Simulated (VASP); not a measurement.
# ZrGeSe: cell size and functional, part 2 of 3

How much does the relaxed cell of ZrGeSe depend on the functional? The starting structure is a measured crystal structure from the Crystallography Open Database. The first relaxation on each setting starts from this cell expanded by 3 % in volume.

VASP 6.6.1.

Results so far: PBEsol 18.69 Å³ an atom; LDA 18.30 Å³ an atom; PBE 19.46 Å³ an atom.

## 5. Relaxation with PBEsol + D3(BJ)

Level of this step: PBEsol with D3(BJ); plane waves and PAW (Zr_sv, Se, Ge_d) (VASP).

D3 with Becke-Johnson damping keeps a finite attraction at short range. This run starts from the cell of an earlier relaxation, which isn't shown; the restart sets up the plane waves anew.

Input file INCAR:

```
SYSTEM = ZrGeSe
PREC = Accurate
ENCUT = 450
EDIFF = 1E-06
NELM = 100
ISMEAR = 0
SIGMA = 0.05
LREAL = .FALSE.
ALGO = Normal
GGA = PS
IVDW = 12
NBANDS = 39
LASPH = .TRUE.
LORBIT = 11
LWAVE = .FALSE.
LCHARG = .FALSE.
KPAR = 8
IBRION = 2
NSW = 50
ISIF = 3
EDIFFG = -0.006
```

Input file POSCAR:

```
ZrGeSe
1.0
    3.6407351816      0.0000000000      0.0000000000
    0.0000000000      3.6407351816      0.0000000000
    0.0000000000      0.0000000000      8.1717029526
Zr Se Ge
2 2 2
Direct
    0.5000000000      0.0000000000      0.7362256324
    0.0000000000      0.5000000000      0.2637743676
    0.5000000000      0.0000000000      0.3809049880
    0.0000000000      0.5000000000      0.6190950120
    0.5000000000      0.5000000000      0.0000000000
    0.0000000000      0.0000000000      0.0000000000
```

Input file KPOINTS:

```
Automatic mesh
0
Gamma
8 8 4
0 0 0
```

PAW data sets: Zr_sv, Se and Ge_d (PBE family, release 64).

Command:

```console
> mpirun -np 8 vasp_std
```

Log:

```text
[banner, memory and clock lines left out]
running    8 mpi-ranks, on    1 nodes
[...]
[... a notice as in an earlier step ...]

 [... a notice as in an earlier step ...]

 LDA part: xc-table for (Slater+PW92), standard interpolation
 POSCAR, INCAR and KPOINTS ok, starting setup
[...]
entering main loop
       N       E                     dE             d eps       ncg     rms          rms(c)
DAV:   1     0.729529302768E+03    0.72953E+03   -0.28214E+04  4369   0.309E+03
DAV:   2     0.837677225423E+02   -0.64576E+03   -0.62043E+03  3573   0.884E+02
DAV:   3    -0.351396502483E+02   -0.11891E+03   -0.11500E+03  4715   0.209E+02
DAV:   4    -0.443712004690E+02   -0.92316E+01   -0.91214E+01  4908   0.604E+01
[...]
DAV:  12    -0.425081314215E+02    0.21382E-07   -0.19026E-05  4993   0.420E-02    0.742E-03
DAV:  13    -0.425081303816E+02    0.10400E-05   -0.33052E-06  3486   0.139E-02    0.183E-03
DAV:  14    -0.425081302586E+02    0.12297E-06   -0.40727E-07  2658   0.522E-03
   1 F= -.45440800E+02 E0= -.45440582E+02  d E =-.454408E+02
[...]
reached required accuracy - stopping structural energy minimisation
```

It took 40 s on 8 MPI ranks of AMD EPYC 7R43, shared host; peak memory 2.2 GiB.

From OUTCAR (step 5):

```text
 Edisp (eV)   -2.93267

  Total      -0.01658    -0.01658    -0.01092     0.00000     0.00000    -0.00000
  in kB      -0.24530    -0.24530    -0.16154     0.00000     0.00000    -0.00000
  external pressure =       -0.22 kB  Pullay stress =        0.00 kB

 POSITION                                       TOTAL-FORCE (eV/Angst)
 -----------------------------------------------------------------------------------
      1.82037      0.00000      6.01622         0.000000      0.000000     -0.005266
      0.00000      1.82037      2.15549         0.000000     -0.000000      0.005266
      1.82037      0.00000      3.11264        -0.000000     -0.000000      0.001709
      0.00000      1.82037      5.05906         0.000000      0.000000     -0.001709
      1.82037      1.82037      0.00000        -0.000000     -0.000000      0.000000
      0.00000      0.00000      0.00000         0.000000      0.000000      0.000000
 -----------------------------------------------------------------------------------
    total drift:                                0.000000      0.000000      0.000000

  FREE ENERGIE OF THE ION-ELECTRON SYSTEM (eV)
  ---------------------------------------------------
  free  energy   TOTEN  =       -45.4407998984 eV

  energy  without entropy=      -45.4403639579  energy(sigma->0) =      -45.44058193

[... 2 parts as in an earlier step ...]

[... 2 further parts left out ...]
[key lines of the parts left out:]
E-fermi :   9.1644
```

With PBEsol + D3(BJ) the relaxed cell holds 18.053 Å³ an atom, -4.65 % against the measured cell, with a = 3.641 Å and c = 8.172 Å. That is -3.40 % from PBEsol.

## 6. Relaxation with r2SCAN

r2SCAN adds the kinetic-energy density, costs more than a GGA and is run with LASPH.

INCAR: that of step 5 with these lines changed.

```diff
@@ -9,6 +9,5 @@
 ALGO = Normal
-GGA = PS
-IVDW = 12
+METAGGA = R2SCAN
+LASPH = .TRUE.
 NBANDS = 39
-LASPH = .TRUE.
 LORBIT = 11
```

Input file POSCAR:

```
ZrGeSe
1.0
    3.7426954558      0.0000000000      0.0000000000
    0.0000000000      3.7426954558      0.0000000000
    0.0000000000      0.0000000000      8.3528964152
Zr Se Ge
2 2 2
Direct
    0.5000000000      0.0000000000      0.7370000000
    0.0000000000      0.5000000000      0.2630000000
    0.5000000000      0.0000000000      0.3800000000
    0.0000000000      0.5000000000      0.6200000000
    0.5000000000      0.5000000000      0.0000000000
    0.0000000000      0.0000000000      0.0000000000
```

KPOINTS is that of step 5.

Command:

```console
> mpirun -np 8 vasp_std
```

Log:

```text
[banner, memory and clock lines left out]
running    8 mpi-ranks, on    1 nodes
[...]
[... a notice as in an earlier step ...]

 [... a notice as in an earlier step ...]

 LDA part: xc-table for (None), standard interpolation
 POSCAR, INCAR and KPOINTS ok, starting setup
[...]
entering main loop
       N       E                     dE             d eps       ncg     rms          rms(c)
DAV:   1     0.654752554120E+03    0.65475E+03   -0.28927E+04  4425   0.309E+03
DAV:   2     0.309674736118E+01   -0.65166E+03   -0.62658E+03  3621   0.900E+02
DAV:   3    -0.115965217019E+03   -0.11906E+03   -0.11476E+03  4726   0.209E+02
DAV:   4    -0.126679524927E+03   -0.10714E+02   -0.10620E+02  5236   0.625E+01
[...]
DAV:  11    -0.108936039018E+03   -0.25561E-03   -0.41692E-04  5150   0.126E-01    0.157E-02
DAV:  12    -0.108936037109E+03    0.19092E-05   -0.41233E-05  4921   0.581E-02    0.719E-03
DAV:  13    -0.108936036283E+03    0.82614E-06   -0.33276E-06  3422   0.122E-02
   1 F= -.10893604E+03 E0= -.10893552E+03  d E =-.108936E+03
[... from here on, the cycles between the ionic steps are left out ...]
   2 F= -.10893807E+03 E0= -.10893738E+03  d E =-.203089E-02
   3 F= -.10894595E+03 E0= -.10894532E+03  d E =-.990955E-02
   4 F= -.10894784E+03 E0= -.10894723E+03  d E =-.189495E-02
   5 F= -.10894947E+03 E0= -.10894888E+03  d E =-.352862E-02
   6 F= -.10894957E+03 E0= -.10894899E+03  d E =-.362834E-02
   7 F= -.10894984E+03 E0= -.10894916E+03  d E =-.267718E-03
   8 F= -.10894986E+03 E0= -.10894919E+03  d E =-.283119E-03
   9 F= -.10894986E+03 E0= -.10894919E+03  d E =-.283261E-03
[...]
reached required accuracy - stopping structural energy minimisation
```

Elapsed: 12 min, on 8 MPI ranks; peak memory 2.4 GiB.

Parts of OUTCAR (step 6):

```text
  Total       -0.0182217     -0.0182217      0.0052945      0.0000000      0.0000000     -0.0000000
  in kB       -0.2523928     -0.2523928      0.0733361      0.0000000      0.0000000     -0.0000000
  external PRESSURE =      -0.1438165 kB  Pullay stress =       0.0000000 kB

 POSITION                                       TOTAL-FORCE (eV/Angst)
 -----------------------------------------------------------------------------------
      1.85860      0.00000      6.18681        -0.000000      0.000000      0.002655
     -0.00000      1.85860      2.18445         0.000000     -0.000000     -0.002655
      1.85860      0.00000      3.15807        -0.000000      0.000000      0.000048
     -0.00000      1.85860      5.21318         0.000000     -0.000000     -0.000048
      1.85860      1.85860     -0.00000         0.000000     -0.000000      0.000000
      0.00000      0.00000      0.00000         0.000000      0.000000      0.000000
 -----------------------------------------------------------------------------------
    total drift:                                0.000000      0.000000      0.000000

  FREE ENERGIE OF THE ION-ELECTRON SYSTEM (eV)
  ---------------------------------------------------
  free  energy   TOTEN  =      -108.9498574360 eV

  energy  without entropy=     -108.9485231706  energy(sigma->0) =     -108.94919030

[... 2 parts as in an earlier step ...]

[... 2 further parts left out ...]
[key lines of the parts left out:]
E-fermi :   8.5207
```

With r2SCAN the relaxed cell holds 19.278 Å³ an atom, +1.82 % against the measured cell, with a = 3.717 Å and c = 8.371 Å. That is +3.16 % from PBEsol.

## 7. Relaxation with r2SCAN + rVV10

rVV10 adds a nonlocal correlation energy for dispersion. This run starts from the cell of an earlier relaxation, which isn't shown; the restart sets up the plane waves anew.

INCAR: that of step 6 with these lines changed.

```diff
@@ -10,2 +10,6 @@
 METAGGA = R2SCAN
+LUSE_VDW = .TRUE.
+IVDW_NL = 2
+BPARAM = 11.95
+CPARAM = 0.0093
 LASPH = .TRUE.
```

Input file POSCAR:

```
ZrGeSe
1.0
    3.7074357701      0.0000000000      0.0000000000
    0.0000000000      3.7074357701      0.0000000000
    0.0000000000      0.0000000000      8.3352081694
Zr Se Ge
2 2 2
Direct
    0.5000000000      0.0000000000      0.7385685076
    0.0000000000      0.5000000000      0.2614314924
    0.5000000000      0.0000000000      0.3779271418
    0.0000000000      0.5000000000      0.6220728582
    0.5000000000      0.5000000000      0.0000000000
    0.0000000000      0.0000000000      0.0000000000
```

KPOINTS is that of step 6.

Command:

```console
> mpirun -np 8 vasp_std
```

Log:

```text
[banner, memory and clock lines left out]
running    8 mpi-ranks, on    1 nodes
[...]
[... a notice as in an earlier step ...]

|                                                                             |
|               ----> ADVICE to this user running VASP <----                  |
|                                                                             |
|     You have switched on vdW-DFT.                                           |
|     This routine was written and supplied by Jiri Klimes. We recommend      |
|     that you carefully read and cite the following publications:            |
|       J. Klimes, D.R. Bowler, A. Michelides                                 |
|          J. Phys.: Cond Matt. 22 022201 (2010)                              |
|       J. Klimes, D.R. Bowler, A. Michelides                                 |
|          Phys. Rev. B. 83, 195131 (2011)                                    |
|     and references therein.                                                 |
[...]
Total rVV10 correction in eV:      1.3332232    67.3925063
Total rVV10 correction in eV:      1.3332232    67.3925063
Total rVV10 correction in eV:      1.3332232    67.3925063
DAV:  13    -0.107609493137E+03    0.92290E-06   -0.32366E-06  3368   0.120E-02
Total rVV10 correction in eV:      1.3332225    67.3925063
Total rVV10 correction in eV:      1.3332225    67.3925063
Total rVV10 correction in eV:      1.3332225    67.3925063
Total rVV10 correction in eV:      1.3332225    67.3925063
Total rVV10 correction in eV:      1.3332225    67.3925063
Total rVV10 correction in eV:      1.3332225    67.3925063
Total rVV10 correction in eV:      1.3332225    67.3925063
Total rVV10 correction in eV:      1.3332225    67.3925063
Total rVV10 correction in eV:      1.3332227    67.3925063
Total rVV10 correction in eV:      1.3332227    67.3925063
Total rVV10 correction in eV:      1.3332227    67.3925063
Total rVV10 correction in eV:      1.3332227    67.3925063
Total rVV10 correction in eV:      1.3332227    67.3925063
Total rVV10 correction in eV:      1.3332227    67.3925063
Total rVV10 correction in eV:      1.3332227    67.3925063
Total rVV10 correction in eV:      1.3332227    67.3925063
   1 F= -.10760949E+03 E0= -.10760881E+03  d E =-.107609E+03
[...]
reached required accuracy - stopping structural energy minimisation
```

Elapsed: 2.3 min, on 8 MPI ranks; peak memory 3.8 GiB; 15 min of CPU time.

OUTCAR, selected parts (step 7):

```text
  Total       -0.0059334     -0.0059334      0.0239228      0.0000000      0.0000000      0.0000000
  in kB       -0.0829751     -0.0829751      0.3345478      0.0000000      0.0000000      0.0000000
  external PRESSURE =       0.0561992 kB  Pullay stress =       0.0000000 kB

 POSITION                                       TOTAL-FORCE (eV/Angst)
 -----------------------------------------------------------------------------------
      1.85372      0.00000      6.15612        -0.000000     -0.000000     -0.000176
      0.00000      1.85372      2.17909         0.000000      0.000000      0.000176
      1.85372      0.00000      3.15010        -0.000000     -0.000000     -0.003293
      0.00000      1.85372      5.18511         0.000000     -0.000000      0.003293
      1.85372      1.85372      0.00000        -0.000000     -0.000000      0.000000
      0.00000      0.00000      0.00000        -0.000000      0.000000      0.000000
 -----------------------------------------------------------------------------------
    total drift:                                0.000000      0.000000     -0.000000

  FREE ENERGIE OF THE ION-ELECTRON SYSTEM (eV)
  ---------------------------------------------------
  free  energy   TOTEN  =      -107.6094931368 eV

  energy  without entropy=     -107.6081252512  energy(sigma->0) =     -107.60880919

[... 2 parts as in an earlier step ...]

[... 2 further parts left out ...]
[key lines of the parts left out:]
E-fermi :   8.6289
```

With r2SCAN + rVV10 the relaxed cell holds 19.095 Å³ an atom, +0.85 % against the measured cell, with a = 3.707 Å and c = 8.335 Å. That is +2.18 % from PBEsol.

## 8. Relaxation with optB86b-vdW

optB86b-vdW pairs nonlocal correlation with a less repulsive exchange of B86b form. This run starts from the cell of an earlier relaxation, which isn't shown; the restart sets up the plane waves anew.

INCAR: that of step 7 with these lines changed.

```diff
@@ -9,7 +9,7 @@
 ALGO = Normal
-METAGGA = R2SCAN
+GGA = MK
+AGGAC = 0
 LUSE_VDW = .TRUE.
-IVDW_NL = 2
-BPARAM = 11.95
-CPARAM = 0.0093
+PARAM1 = 0.1234
+PARAM2 = 1
 LASPH = .TRUE.
```

Input file POSCAR:

```
ZrGeSe
1.0
    3.7128296026      0.0000000000      0.0000000000
    0.0000000000      3.7128296026      0.0000000000
    0.0000000000      0.0000000000      8.3277038037
Zr Se Ge
2 2 2
Direct
    0.5000000000      0.0000000000      0.7378610601
    0.0000000000      0.5000000000      0.2621389399
    0.5000000000      0.0000000000      0.3792793925
    0.0000000000      0.5000000000      0.6207206075
    0.5000000000      0.5000000000      0.0000000000
    0.0000000000      0.0000000000      0.0000000000
```

KPOINTS is that of step 7.

Command:

```console
> mpirun -np 8 vasp_std
```

Log:

```text
[banner, memory and clock lines left out]
running    8 mpi-ranks, on    1 nodes
[...]
[... a notice as in an earlier step ...]

 [... a notice as in an earlier step ...]

 [... a notice as in an earlier step ...]

 LDA part: xc-table for (Slater+PW92), standard interpolation
 POSCAR, INCAR and KPOINTS ok, starting setup
[...]
entering main loop
       N       E                     dE             d eps       ncg     rms          rms(c)
DAV:   1     0.730163198555E+03    0.73016E+03   -0.28233E+04  4461   0.303E+03
DAV:   2     0.980878634457E+02   -0.63208E+03   -0.60633E+03  3605   0.867E+02
DAV:   3    -0.183259973938E+02   -0.11641E+03   -0.11244E+03  4728   0.205E+02
DAV:   4    -0.272055850758E+02   -0.88796E+01   -0.87974E+01  4868   0.593E+01
[...]
DAV:  11    -0.251469726490E+02   -0.33415E-04   -0.16224E-04  4944   0.887E-02    0.194E-02
DAV:  12    -0.251469806501E+02   -0.80011E-05   -0.27515E-05  5166   0.446E-02    0.815E-03
DAV:  13    -0.251469798081E+02    0.84199E-06   -0.22864E-06  3126   0.997E-03
   1 F= -.25146980E+02 E0= -.25146701E+02  d E =-.251470E+02
[...]
reached required accuracy - stopping structural energy minimisation
```

Elapsed: 69 s, on 8 MPI ranks; peak memory 4.4 GiB; 7.3 min of CPU time.

(Part 2 of 3 ends here.)

[Lines on the potential files, build, host, timing and source positions are cut from VASP's logs without a mark.]

[Logs are printed without paths, hosts, clocks, repeated set-up lines and the standing remarks that a program may print on its own settings, such as how far it seeks lower states.]

[Hosts, paths, dates, database ids (printed as entryN), source tags and the programs' standing remarks are cut or masked in the printed files.]
